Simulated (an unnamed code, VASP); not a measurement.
**Cross-check of Ga37N36 (start site: Ga_i (6-fold void)) between VASP and the unnamed code**

Wanted: the spread between two codes on one cell, functional and k mesh. Of the first pair: The structure shown is the start of the unnamed-code relaxation below; VASP solves that cell, so the two are compared at the walk's first step.

Calculated with the unnamed code; plane waves, with VASP 6.6.1 beside it; r2SCAN.

## 1. Starting point

The cell holds 73 atoms: 37 Ga and 36 N. Cell: a = 9.549 Å, b = 9.549 Å, c = 10.367 Å, α = 90.0°, β = 90.0°, γ = 120.0°. It derives from GaN (GaN (P6_3mc)). Nearest the centre at fractional (0.721, 0.776, 0.344): Ga37 at 0.05 Å, Ga21 at 1.85 Å, N71 at 1.87 Å, Ga34 at 1.88 Å, Ga33 at 1.88 Å, N58 at 1.89 Å, N70 at 1.90 Å, N67 at 2.86 Å. The cell carries charge +3.

Coordinates:

```xyz
73
Lattice="9.5493 0.0000 0.0000 -4.7746 8.2699 0.0000 0.0000 0.0000 10.3672" Properties=species:S:1:pos:R:3 pbc="T T T"
Ga    1.5700    0.8750    2.5970
Ga   -0.0330    1.8190    5.2120
Ga    1.5930    0.9460    7.7290
Ga    0.0250    1.8800   10.3520
Ga   -0.0200    3.6580    2.5450
Ga   -1.5570    4.5710    5.2060
Ga    0.0270    3.7030    7.8030
Ga   -1.6130    4.6380    0.0048
Ga   -1.6150    6.3900    2.5740
Ga   -3.1360    7.3410    5.1670
Ga   -1.6350    6.4230    7.7930
Ga   -3.2130    7.3490   10.3230
Ga    4.8100    0.9090    2.6210
Ga    3.1430    1.8310    5.2080
Ga    4.7260    0.9290    7.7650
Ga    3.1940    1.8860   10.3660
Ga    3.1440    3.6880    2.5580
Ga    1.5540    4.6120    5.1500
Ga    3.2190    3.6410    7.7670
Ga    1.5750    4.6400   10.3510
Ga    1.6310    6.4530    2.5650
Ga   -0.0160    7.3900    5.2060
Ga    1.5650    6.3900    7.7730
Ga   -0.0040    7.3030    0.0088
Ga    7.9520    0.9330    2.6350
Ga    6.3810    1.8430    5.2260
Ga    7.9940    0.9410    7.7440
Ga    6.3240    1.8140   10.3510
Ga    6.3680    3.6440    2.5480
Ga    4.7520    4.6110    5.1380
Ga    6.3470    3.6460    7.7350
Ga    4.8030    4.6310    0.0138
Ga    4.8090    6.4160    2.6200
Ga    3.2320    7.3590    5.1870
Ga    4.7920    6.4590    7.8090
Ga    3.2100    7.3240    0.0278
Ga    3.2210    6.3970    3.5350
N     1.5610    0.9500    4.5160
N     0.0500    1.8340    1.9470
N     1.6270    0.8870    9.7080
N     0.0250    1.8210    7.0920
N     0.0220    3.7060    4.5730
N    -1.5820    4.5750    1.9940
N     0.0160    3.6430    9.6890
N    -1.5930    4.6230    7.0910
N    -1.5990    6.3880    4.5620
N    -3.1400    7.3260    1.9570
N    -1.5960    6.4090    9.7680
N    -3.2080    7.3250    7.0970
N     4.7820    0.8720    4.5230
N     3.1380    1.8510    1.9660
N     4.8130    0.8880    9.7170
N     3.2210    1.8150    7.1550
N     3.1910    3.7100    4.5050
N     1.5900    4.5450    1.9390
N     3.1360    3.6890    9.7130
N     1.5430    4.6040    7.1260
N     1.5620    6.4700    4.5280
N     0.0340    7.3400    1.9830
N     1.5430    6.4350    9.7370
N    -0.0490    7.3580    7.1260
N     7.9740    0.9270    4.5870
N     6.3660    1.7900    1.9330
N     7.9460    0.9420    9.6810
N     6.3650    1.7930    7.1550
N     6.3810    3.7180    4.5620
N     4.7380    4.6250    1.9620
N     6.3930    3.7130    9.7430
N     4.7830    4.5640    7.0930
N     4.7830    6.4180    4.5880
N     3.1400    7.3300    1.9340
N     4.8010    6.4030    9.7550
N     3.1340    7.3420    7.1290
```

## 2. The unnamed code: relaxation, r2SCAN

The unnamed code runs on its default PAW (the set named soft_2) files.

The two programs are compared at the cell with which this relaxation starts, whose forces are those of its first step.

Input file input.yaml:

```yaml
crystal:
  lattice:
    - [3.18308641, 0.0, 0.0]
    - [-1.5915432, 2.75663369, 0.0]
    - [0.0, 0.0, 5.18358056]
  atoms:
    - { symbol: Ga, position: [0.666667, 0.333333, 0.499108] }
    - { symbol: Ga, position: [0.333333, 0.666667, 0.999108] }
    - { symbol: "N", position: [0.666667, 0.333333, 0.875892] }
    - { symbol: "N", position: [0.333333, 0.666667, 0.375892] }
  supercell: [3, 3, 2]
  defects:
    - { interstitial: { symbol: Ga, position: [0.72109, 0.775513, 0.34375] } }
total_charge: 3
basis:
  ecutwfc: 500
  xc_grid: 2
hamiltonian:
  xc: r2scan
kpoints:
  mp_grid: { grid: [1, 1, 1], shift: [0.25, 0.25, 0.25] }
scf:
  occupations: { method: fixed }
  max_iter: 60
output:
  forces: true
  charged_corrections:
    epsilon: [5.84, 5.84, 6.02]
    static_epsilon: [10.1, 10.1, 11.18]
    defect_position: [0.72109, 0.775513, 0.34375]
relax:
  f_tol: 0.02
  max_steps: 60
  random_displacement: { amplitude: 0.05, seed: 1898 }
checkpoint:
  write: "../qp3.relax.run"
  compress: false
  write_wavefunctions: true
  write_every: 100000
```

Started as:

```bash
$ dft run input.yaml --threads 32 --pin off --max-ram 84787MiB --backend cuda --events-out ev --progress --plain --runs-dir out --max-vram 78GiB
```

Numbers of over 12 decimals in the logs are rounded to 6 here.

The log of the run:

```text
Engine: dft, aarch64-unknown-linux-gnu
Pseudopotentials: kind: paw
Pseudopotential: Ga, paw, valence charge 13, recommended cutoff 500 eV (meta_gga), Ga.paw
Pseudopotential: N, paw, valence charge 5, recommended cutoff 500 eV (meta_gga), N.paw
Functional definition: r2SCAN
  parameter k0 = 0.174
  parameter k1 = 0.065
  parameter a1 = 4.9479
  exchange = r2scan_x(k0 = k0, k1 = k1, a1 = a1)
  correlation = r2scan_c
[...]
Crystal: 73 atoms, lattice volume = 818.710 Å³
Basis set: ecut = 500 eV, 20899 PW (Γ), exchange–correlation on 144×144×160 points (8 copies of the dense FFT grid, shifted against one another)
Bands: 402, of which v1, the nominal top of the filled ones, is band 329 counted from 1 (328 counted from 0)
Symmetry: 1 space group operations
k-points: 1
Non-local potential: Ga, projectors of the file, l = 0: 2, l = 1: 2, l = 2: 3, l = 3: 1
Non-local potential: N, projectors of the file, l = 0: 2, l = 1: 2, l = 2: 1
PAW form: soft (Blöchl's): semilocal exchange-correlation on the pseudo side does not see the compensation charge
PAW frozen core: Ga, regenerated for the run's functional (the file was generated under x = pbe(κ = 0.804, μ = 0.219515), c = pbe(β = 0.066725))
PAW frozen core: N, regenerated for the run's functional (the file was generated under x = pbe(κ = 0.804, μ = 0.219515), c = pbe(β = 0.066725))
PAW one-centre angular grid: Ga, 590 points (default); XC on 160 Gauss nodes
PAW one-centre angular grid: N, 302 points (default); XC on 160 Gauss nodes
Initial density: superposition of atomic densities (neutral atoms scaled as one to the charged cell's electrons: chi_scale 0, normalization atom), corrected by the library's trained network
Initial wavefunctions: pseudopotential atomic-orbital guess
[...]
Functional: x = r2scan, c = r2scan; τ floored in thin density (d = 2e-4 eV/Å³)
SCF iter   1: F=—  HF=-154158.963423 eV  |Δ(HF+E_count)|=         —  Δρ=3.32e-2  dr2=5.65e0  dr2_τ=3.19e0  Hψ=1385
preconditioner: auto → Resta (q_TF=auto, 2.631 Å⁻¹)  ε∞=4.4  [insulator: Δε(μ)=2.023 eV  Ē_g=18.125 eV  n_scr=236 (ndim 8)  ℏωp=33.3 eV  f_vac=0.008  ε∞_Penn≈4.4]
SCF iter   2: F=—  HF=-154158.246780 eV  |Δ(HF+E_count)|=   7.17e-1  Δρ=1.22e-2  dr2=9.18e-1  dr2_τ=2.33e-2  Hψ=762
[...]
SCF iter   8: F=-154157.912893 eV  HF=-154157.912895 eV  |Δ(HF+E_count)|=   1.01e-5  Δρ=2.67e-5  dr2=5.30e-6  dr2_τ=6.69e-7  Hψ=1393
SCF 1 converged in 8 iterations: F = -154157.912893 eV  dr2 = 5.30e-6
  greatest PAW one-centre occupation: 0.996 electrons in one spin orbital (limit 2), on the Ga atom at site 72 (counted from 0), in its partial waves of l = 2
relax step   1: F+E_penalty+E_count = -154157.91289276 eV  Δ(F+E_penalty+E_count) = +0.000e0 eV  max|allowed force component| = 1.476e1 eV/Å  Δτ_max = 0.0000 Å  (8 SCF iters, dr2 threshold 1.00e-5 eV, accepted)
[...]
relax step   2: F+E_penalty+E_count = -154166.04227223 eV  Δ(F+E_penalty+E_count) = -8.129e0 eV  max|allowed force component| = 5.765e0 eV/Å  Δτ_max = 0.1949 Å  (7 SCF iters, dr2 threshold 1.00e-4 eV, accepted)
[...]
relax step   3: F+E_penalty+E_count = -154169.10742844 eV  Δ(F+E_penalty+E_count) = -3.065e0 eV  max|allowed force component| = 1.872e0 eV/Å  Δτ_max = 0.1867 Å  (7 SCF iters, dr2 threshold 1.00e-4 eV, accepted)
[...]
relax step   4: F+E_penalty+E_count = -154169.60529288 eV  Δ(F+E_penalty+E_count) = -4.979e-1 eV  max|allowed force component| = 1.330e0 eV/Å  Δτ_max = 0.2000 Å  (6 SCF iters, dr2 threshold 1.00e-4 eV, accepted)
[...]
relax step   5: F+E_penalty+E_count = -154169.88911061 eV  Δ(F+E_penalty+E_count) = -2.838e-1 eV  max|allowed force component| = 6.747e-1 eV/Å  Δτ_max = 0.2000 Å  (6 SCF iters, dr2 threshold 1.00e-4 eV, accepted)
[...]
relax step   6: F+E_penalty+E_count = -154170.01923732 eV  Δ(F+E_penalty+E_count) = -1.301e-1 eV  max|allowed force component| = 7.800e-2 eV/Å  Δτ_max = 0.2000 Å  (6 SCF iters, dr2 threshold 1.00e-4 eV, accepted)
[...]
relax step   7: F+E_penalty+E_count = -154170.02324051 eV  Δ(F+E_penalty+E_count) = -4.003e-3 eV  max|allowed force component| = 1.353e-2 eV/Å  Δτ_max = 0.0348 Å  (8 SCF iters, accepted)
[...]
NSCF: frozen V_eff on 1 k-points
the band table was solved once a step of the walk had ended and its energy, with any forces and stress, was formed, with the checks that follow a solve (1957 applications of the Hamiltonian). They found nothing against the state; the energy, forces and stress were not computed again (output.eigenvalues in the input reference)
[...]
iter 1 solved again at ethr=3.75e-12 eV; its pass at ethr=3.10e-3 eV (dr2=2.47e-8 eV) is discarded
SCF iter   1: F=—  HF=-154170.023241 eV  |Δ(HF+E_count)|=         —  Δρ=1.71e-6  dr2=2.22e-8  dr2_τ=1.74e-9  Hψ=1447
[...]
SCF iter   2: F=-154170.023241 eV  HF=-154170.023241 eV  |Δ(HF+E_count)|=  1.75e-10  Δρ=6.63e-7  dr2=2.89e-9  dr2_τ=5.44e-10  Hψ=1064
SCF 8 converged in 2 iterations: F = -154170.023241 eV  dr2 = 2.89e-9
[...]
NSCF: frozen V_eff on 1 k-points
the band table was solved once a step of the walk had ended and its energy, with any forces and stress, was formed, with the checks that follow a solve (1476 applications of the Hamiltonian). They found nothing against the state; the energy, forces and stress were not computed again (output.eigenvalues in the input reference)
SCF converged after 2 iterations
Free energy (F): -154170.023241 eV
Harris-Foulkes:  -154170.023241 eV  (|F-HF|=2.33e-9)
Internal energy: -154170.023241 eV  (E = F + TS)
E sigma→0 (E₀):  -154170.023241 eV
Fermi energy:    9.460169 eV
--- Per-component energies (eV) ---
  E_band       = -430.381349
  E_kinetic    = 8979.600134
  E_local      = -71712.775639  (includes V_loc(G=0)·N_el)
  E_nonlocal   = 17577.393379
  E_hartree    = 33174.696687
  E_xc         = -4421.369711
  E_vxc        = -5194.301138  (∫ρ·V_xc dr)
  E_paw        = -78948.124334  (= ΣΔE_a)
  E_vpaw       = -16712.573368  (= ΣTr[D̂ρ^β])
  E_aug_tail   = -0.000872  (compensation charges beyond the density's cutoff)
  E_vtau       = 282.882537  (kinetic-family band-sum trace: ∫τ·v_τ [+ j·A + Jᵃ·Aᵃ] dr)
  E_ewald      = -58794.214974
  E_core_change = -25.227910  (= ΣΔE_core)
  E_smearing   = -0.000000  (= −TS)
  E_closure    = -0.000000  (closes the sum)
  E_deformation_potential = 55.336132  (in the stress; not in F)
  Σ components = -154170.023241   (vs F -154170.023241, Δ=0.00e0)
--- Forces (eV/Å), atoms counted from 1 ---
  atom   1  Ga     0.00023868     0.00038511     0.00292420
  atom   2  Ga    -0.00095465     0.00081811    -0.00581558
  atom   3  N     -0.00101104     0.00116760     0.00198800
  atom   4  N     -0.00077734    -0.00545296    -0.00650990
  atom   5  Ga     0.00161896     0.00089413    -0.00425326
  atom   6  Ga    -0.00256454    -0.00273729     0.00440987
  [... 67 more lines of this table ...]
  max |Σ_I F_I| component: 4.18e-3 eV/Å
--- Charged-cell corrections in eV (Makov–Payne, q = +3.000 e, ε = [10.100, 10.100, 11.180]) ---
  F (periodic)     = -154170.023241  (uncorrected; the corrections below are reported, never added to it)
  E_corr1          = +1.889499  (monopole, q²α_M/2ε̄L, of the cell on which ε is isotropic)
  F Makov-Payne    = -154168.133742  (F + E_corr1; no measured alignment; for a localised charge, not one spread in a band: unchecked)
  no potential alignment in this run, which stands beside a crystal: run the host's input off dft write-host-input, and read the two finished runs by dft place-levels (neither reads a slab, a wire or a sheet, whose cell leaves a vacuum)
--- Band table (eV) ---
  k-point 0: bands = ["-7.3693", "-7.0769", "-7.0551", "-6.9011", "-6.7489", "-6.7228", "-6.5931", "-6.4976", "-6.4440", "-6.3944", "-6.3594", "-6.3341", "-6.2988", "-6.2446", "-6.2227", "-6.2038", "-
--- Relaxed structure (7 steps of the walk, 7 accepted, 0 SCFs on fresh bases) ---
  F+E_penalty+E_count = -154170.02324051 eV   max|allowed force component| = 1.353e-2 eV/Å
  atoms:
    - { symbol: Ga, position: [0.221931, 0.113039, 0.249176] }
    - { symbol: Ga, position: [0.111039, 0.223877, 0.501734] }
    - { symbol: N, position: [0.221856, 0.112940, 0.436764] }
    - { symbol: N, position: [0.111975, 0.223169, 0.188836] }
    - { symbol: Ga, position: [0.222298, 0.112563, 0.747249] }
    - { symbol: Ga, position: [0.111800, 0.223273, 1.000290] }
  [... 67 more lines of this table ...]
```

Elapsed: 8.3 s, on 1 × NVIDIA GB200 (shared by up to 2 runs) with 32 threads of Arm Neoverse V2, shared host; peak memory 1.7 GiB.

## 3. VASP: single point, r2SCAN, start cell, pair 1

The same cell, functional and mesh now go to VASP, with its own data sets.

Lines of VASP's logs that name or quote its potential files are left out.

Input file INCAR:

```
SYSTEM = Ga37N36
PREC = Accurate
ENCUT = 580
EDIFF = 1E-06
NELM = 120
ISMEAR = 0
SIGMA = 0.01
LREAL = Auto
ALGO = Normal
METAGGA = R2SCAN
LASPH = .TRUE.
NELECT = 658
NBANDS = 384
LORBIT = 11
LWAVE = .FALSE.
LCHARG = .FALSE.
ISIF = 2
ISYM = 0
GGA_COMPAT = .FALSE.
EFERMI = MIDGAP
LMIXTAU = .TRUE.
NCORE = 2
```

Input file POSCAR:

```
Ga37N36
1.0
    9.5492592266      0.0000000000      0.0000000000
   -4.7746296133      8.2699010776      0.0000000000
    0.0000000000      0.0000000000     10.3671611136
Ga N
37 36
Direct
    0.2173133472      0.1058053768      0.2505025215
    0.1065213663      0.2199542634      0.5027412946
    0.2240145863      0.1143907274      0.7455271424
    0.1162832090      0.2273304097      0.9985375829
    0.2190690644      0.4423269354      0.2454866836
    0.1133143477      0.5527272886      0.5021625441
    0.2267116219      0.4477683548      0.7526650656
    0.1115008529      0.5608289575      0.0004667513
    0.2172177099      0.7726815521      0.2482839778
    0.1154360040      0.8876768816      0.4984006657
    0.2171184937      0.7766719263      0.7517004814
    0.1078562330      0.8886442451      0.9957402887
    0.5586623285      0.1099166715      0.2528175236
    0.4398381323      0.2214053086      0.5023554610
    0.5510750389      0.1123350801      0.7489996456
    0.4485041725      0.2280559323      0.9998880008
    0.5522174723      0.4459545484      0.2467406431
    0.4415776493      0.5576850263      0.4967608725
    0.5572298546      0.4402712881      0.7491925624
    0.4454696588      0.5610707984      0.9984411245
    0.5609483584      0.7802995392      0.2474158520
    0.4451254687      0.8936019827      0.5021625441
    0.5502278340      0.7726815521      0.7497713130
    0.4411220720      0.8830819053      0.0008525850
    0.8891441315      0.1128187618      0.2541679416
    0.7796475485      0.2228563537      0.5040917125
    0.8940260601      0.1137861253      0.7469740187
    0.7719251529      0.2193496613      0.9984411245
    0.8871750342      0.4406340494      0.2457760589
    0.7764122761      0.5575641059      0.4956033714
    0.8850968312      0.4408758903      0.7461058930
    0.7829622088      0.5599825145      0.0013348771
    0.8915120142      0.7758254833      0.2527210652
    0.7833822974      0.8898534494      0.5003298341
    0.8923315606      0.7810250618      0.7532438162
    0.7789623462      0.8856212343      0.0026852951
    0.7240676484      0.7735279951      0.3409805212
    0.2209053818      0.1148744091      0.4356062330
    0.1161200432      0.2217680699      0.1878045473
    0.2240079191      0.1072564220      0.9364183592
    0.1127160563      0.2201961043      0.6840831277
    0.2263694017      0.4481311161      0.4411043631
    0.1109381845      0.5532109704      0.1923380932
    0.2219320871      0.4405131290      0.9345856492
    0.1126883530      0.5590151510      0.6839866693
    0.2187723121      0.7724397112      0.4400433204
    0.1141102201      0.8858630752      0.1887691315
    0.2203561371      0.7749790402      0.9422058646
    0.1069287887      0.8857421547      0.6845654198
    0.5534931359      0.1054426156      0.4362814420
    0.4405237358      0.2238237172      0.1896372573
    0.5577068244      0.1073773424      0.9372864850
    0.4470389417      0.2194705817      0.6901600083
    0.5584694448      0.4486147978      0.4345451904
    0.4412967408      0.5495833574      0.1870328800
    0.5514401712      0.4460754688      0.9369006514
    0.4399420457      0.5567176629      0.6873627140
    0.5547504907      0.7823551865      0.4367637341
    0.4473384662      0.8875559612      0.1912770505
    0.5506447000      0.7781229714      0.9392156535
    0.4397349764      0.8897325290      0.6873627140
    0.8910852138      0.1120932392      0.4424547810
    0.7748723546      0.2164475709      0.1864541294
    0.8890599524      0.1139070457      0.9338139819
    0.7749490151      0.2168103322      0.6901600083
    0.8930104523      0.4495821613      0.4400433204
    0.7757926368      0.5592569919      0.1892514237
    0.8939647932      0.4489775591      0.9397944040
    0.7768169711      0.5518808456      0.6841795861
    0.8889102103      0.7760673241      0.4425512394
    0.7719946959      0.8863467569      0.1865505878
    0.8898882701      0.7742535177      0.9409519051
    0.7720918975      0.8877978021      0.6876520893
```

Input file KPOINTS:

```
Points of the shifted mesh
1
Reciprocal
 0.2500000000  0.2500000000  0.2500000000 1
```

The projector-augmented-wave data sets are Ga_d and N (PBE family, release 64).

Started as:

```bash
$ mpirun -np 8 vasp_std
```

The log of the run:

```text
[banner, memory and clock lines left out]
running    8 mpi-ranks, on    1 nodes
[...]
|                                                                             |
|               ----> ADVICE to this user running VASP <----                  |
|                                                                             |
|     You enforced a specific xc type in the INCAR file but a different       |
|     [... a line on the potential file left out ...]
|     I HOPE YOU KNOW WHAT YOU ARE DOING!                                     |
|                                                                             |

 LDA part: xc-table for (None), standard interpolation
 POSCAR, INCAR and KPOINTS ok, starting setup
[...]
entering main loop
       N       E                     dE             d eps       ncg     rms          rms(c)
DAV:   1     0.134280771513E+05    0.13428E+05   -0.24838E+05   768   0.355E+03
DAV:   2     0.268139888667E+04   -0.10747E+05   -0.10274E+05   768   0.102E+03
DAV:   3    -0.443050707296E+03   -0.31244E+04   -0.29465E+04   912   0.357E+02
DAV:   4    -0.910707372614E+03   -0.46766E+03   -0.45349E+03   816   0.138E+02
DAV:   5    -0.977358819027E+03   -0.66651E+02   -0.65877E+02  1304   0.492E+01BRMIX: very serious problems
 the old and the new charge density differ
 old charge density:   661.00000 new  658.00001
    0.425E+01
DAV:   6    -0.858764976753E+03    0.11859E+03   -0.21862E+02  1240   0.663E+01    0.133E+01
DAV:   7    -0.807000113982E+03    0.51765E+02   -0.61955E+01   928   0.197E+01    0.103E+01
DAV:   8    -0.845665742436E+03   -0.38666E+02   -0.22072E+01   880   0.388E+01    0.526E+00
DAV:   9    -0.799246125919E+03    0.46420E+02   -0.12595E+01   904   0.159E+01    0.501E+00
[...]
DAV:  24    -0.804022213290E+03    0.71304E-05   -0.28181E-05  1096   0.349E-02    0.419E-03
DAV:  25    -0.804022218579E+03   -0.52887E-05   -0.10076E-05   800   0.131E-02    0.358E-03
DAV:  26    -0.804022218366E+03    0.21260E-06   -0.86337E-07   456   0.401E-03
   1 F= -.80402222E+03 E0= -.80402222E+03  d E =0.000000E+00
```

Parts of OUTCAR (step 3):

```text
  Total       26.9197717    -12.0198063     18.9619829     -3.0247233      5.1942421      0.3119918
  in kB       52.6807695    -23.5222146     37.1077385     -5.9192460     10.1648956      0.6105537
  external PRESSURE =      22.0887645 kB  Pullay stress =       0.0000000 kB

  FREE ENERGIE OF THE ION-ELECTRON SYSTEM (eV)
  ---------------------------------------------------
  free  energy   TOTEN  =      -804.0222183664 eV

  energy  without entropy=     -804.0222183664  energy(sigma->0) =     -804.02221837

[... 3 further parts left out ...]
[key lines of the parts left out:]
E-fermi :   5.7789
```

The run ends at a pressure of 2.21 GPa, with forces up to 19 eV/Å.

## 4. Side by side

Known differences besides the potentials themselves: VASP keeps PBE cores, the unnamed code makes them for the functional; fixed occupations in the unnamed code, narrow Gaussian smearing in VASP; the cutoff is 500 eV in the unnamed code and 580 eV in VASP (PREC = Accurate, projectors in real space). Total energies have different zeros and are not compared.

Forces on 7 of the 73 atoms, those with the largest forces and the largest differences (eV/Å; atoms numbered as in POSCAR):

| atom | unnamed code x, y, z | VASP x, y, z |
| --- | --- | --- |
| Ga21 | -14.763, -1.261, -7.788 | -15.674, -1.272, -8.327 |
| Ga25 | 0.422, 2.369, -0.817 | 0.425, 2.395, -0.832 |
| Ga30 | 1.349, -2.950, 2.113 | 1.354, -3.006, 2.146 |
| Ga33 | 14.661, 0.087, -9.101 | 15.741, 0.086, -9.726 |
| Ga34 | -1.081, 7.189, 12.500 | -1.097, 7.537, 13.120 |
| Ga36 | -0.607, 0.805, -3.231 | -0.599, 0.819, -3.297 |
| Ga37 | -2.230, -6.696, 4.540 | -2.424, -7.141, 5.045 |

The forces differ by 131 meV/Å r.m.s., which is 5.8 % of the r.m.s. force of 2.267 eV/Å (both taken over all components). The cell carries a charge of +3 e against a uniform background, so its pressure also hangs on how the neutralising background is counted, and in a defect's cell a gap may be the spacing between its levels.

## 5. The unnamed code: relaxation, r2SCAN

This run makes the geometry at which the two programs are then compared.

The structure compared here is the end of the unnamed-code relaxation.

This is the run of step 2 again, met here at its other cell.

[end of part 1 of 2]

[Lines on the potential files, build, host, timing and source positions are cut from VASP's logs without a mark.]

[Logs are printed without paths, hosts, clocks, repeated set-up lines and the standing remarks that a program may print on its own settings, such as how far it seeks lower states.]

[Hosts, paths, dates, database ids (printed as entryN), source tags and the programs' standing remarks are cut or masked in the printed files.]

[VASP runs that did not converge can be left out without a line of their own.]
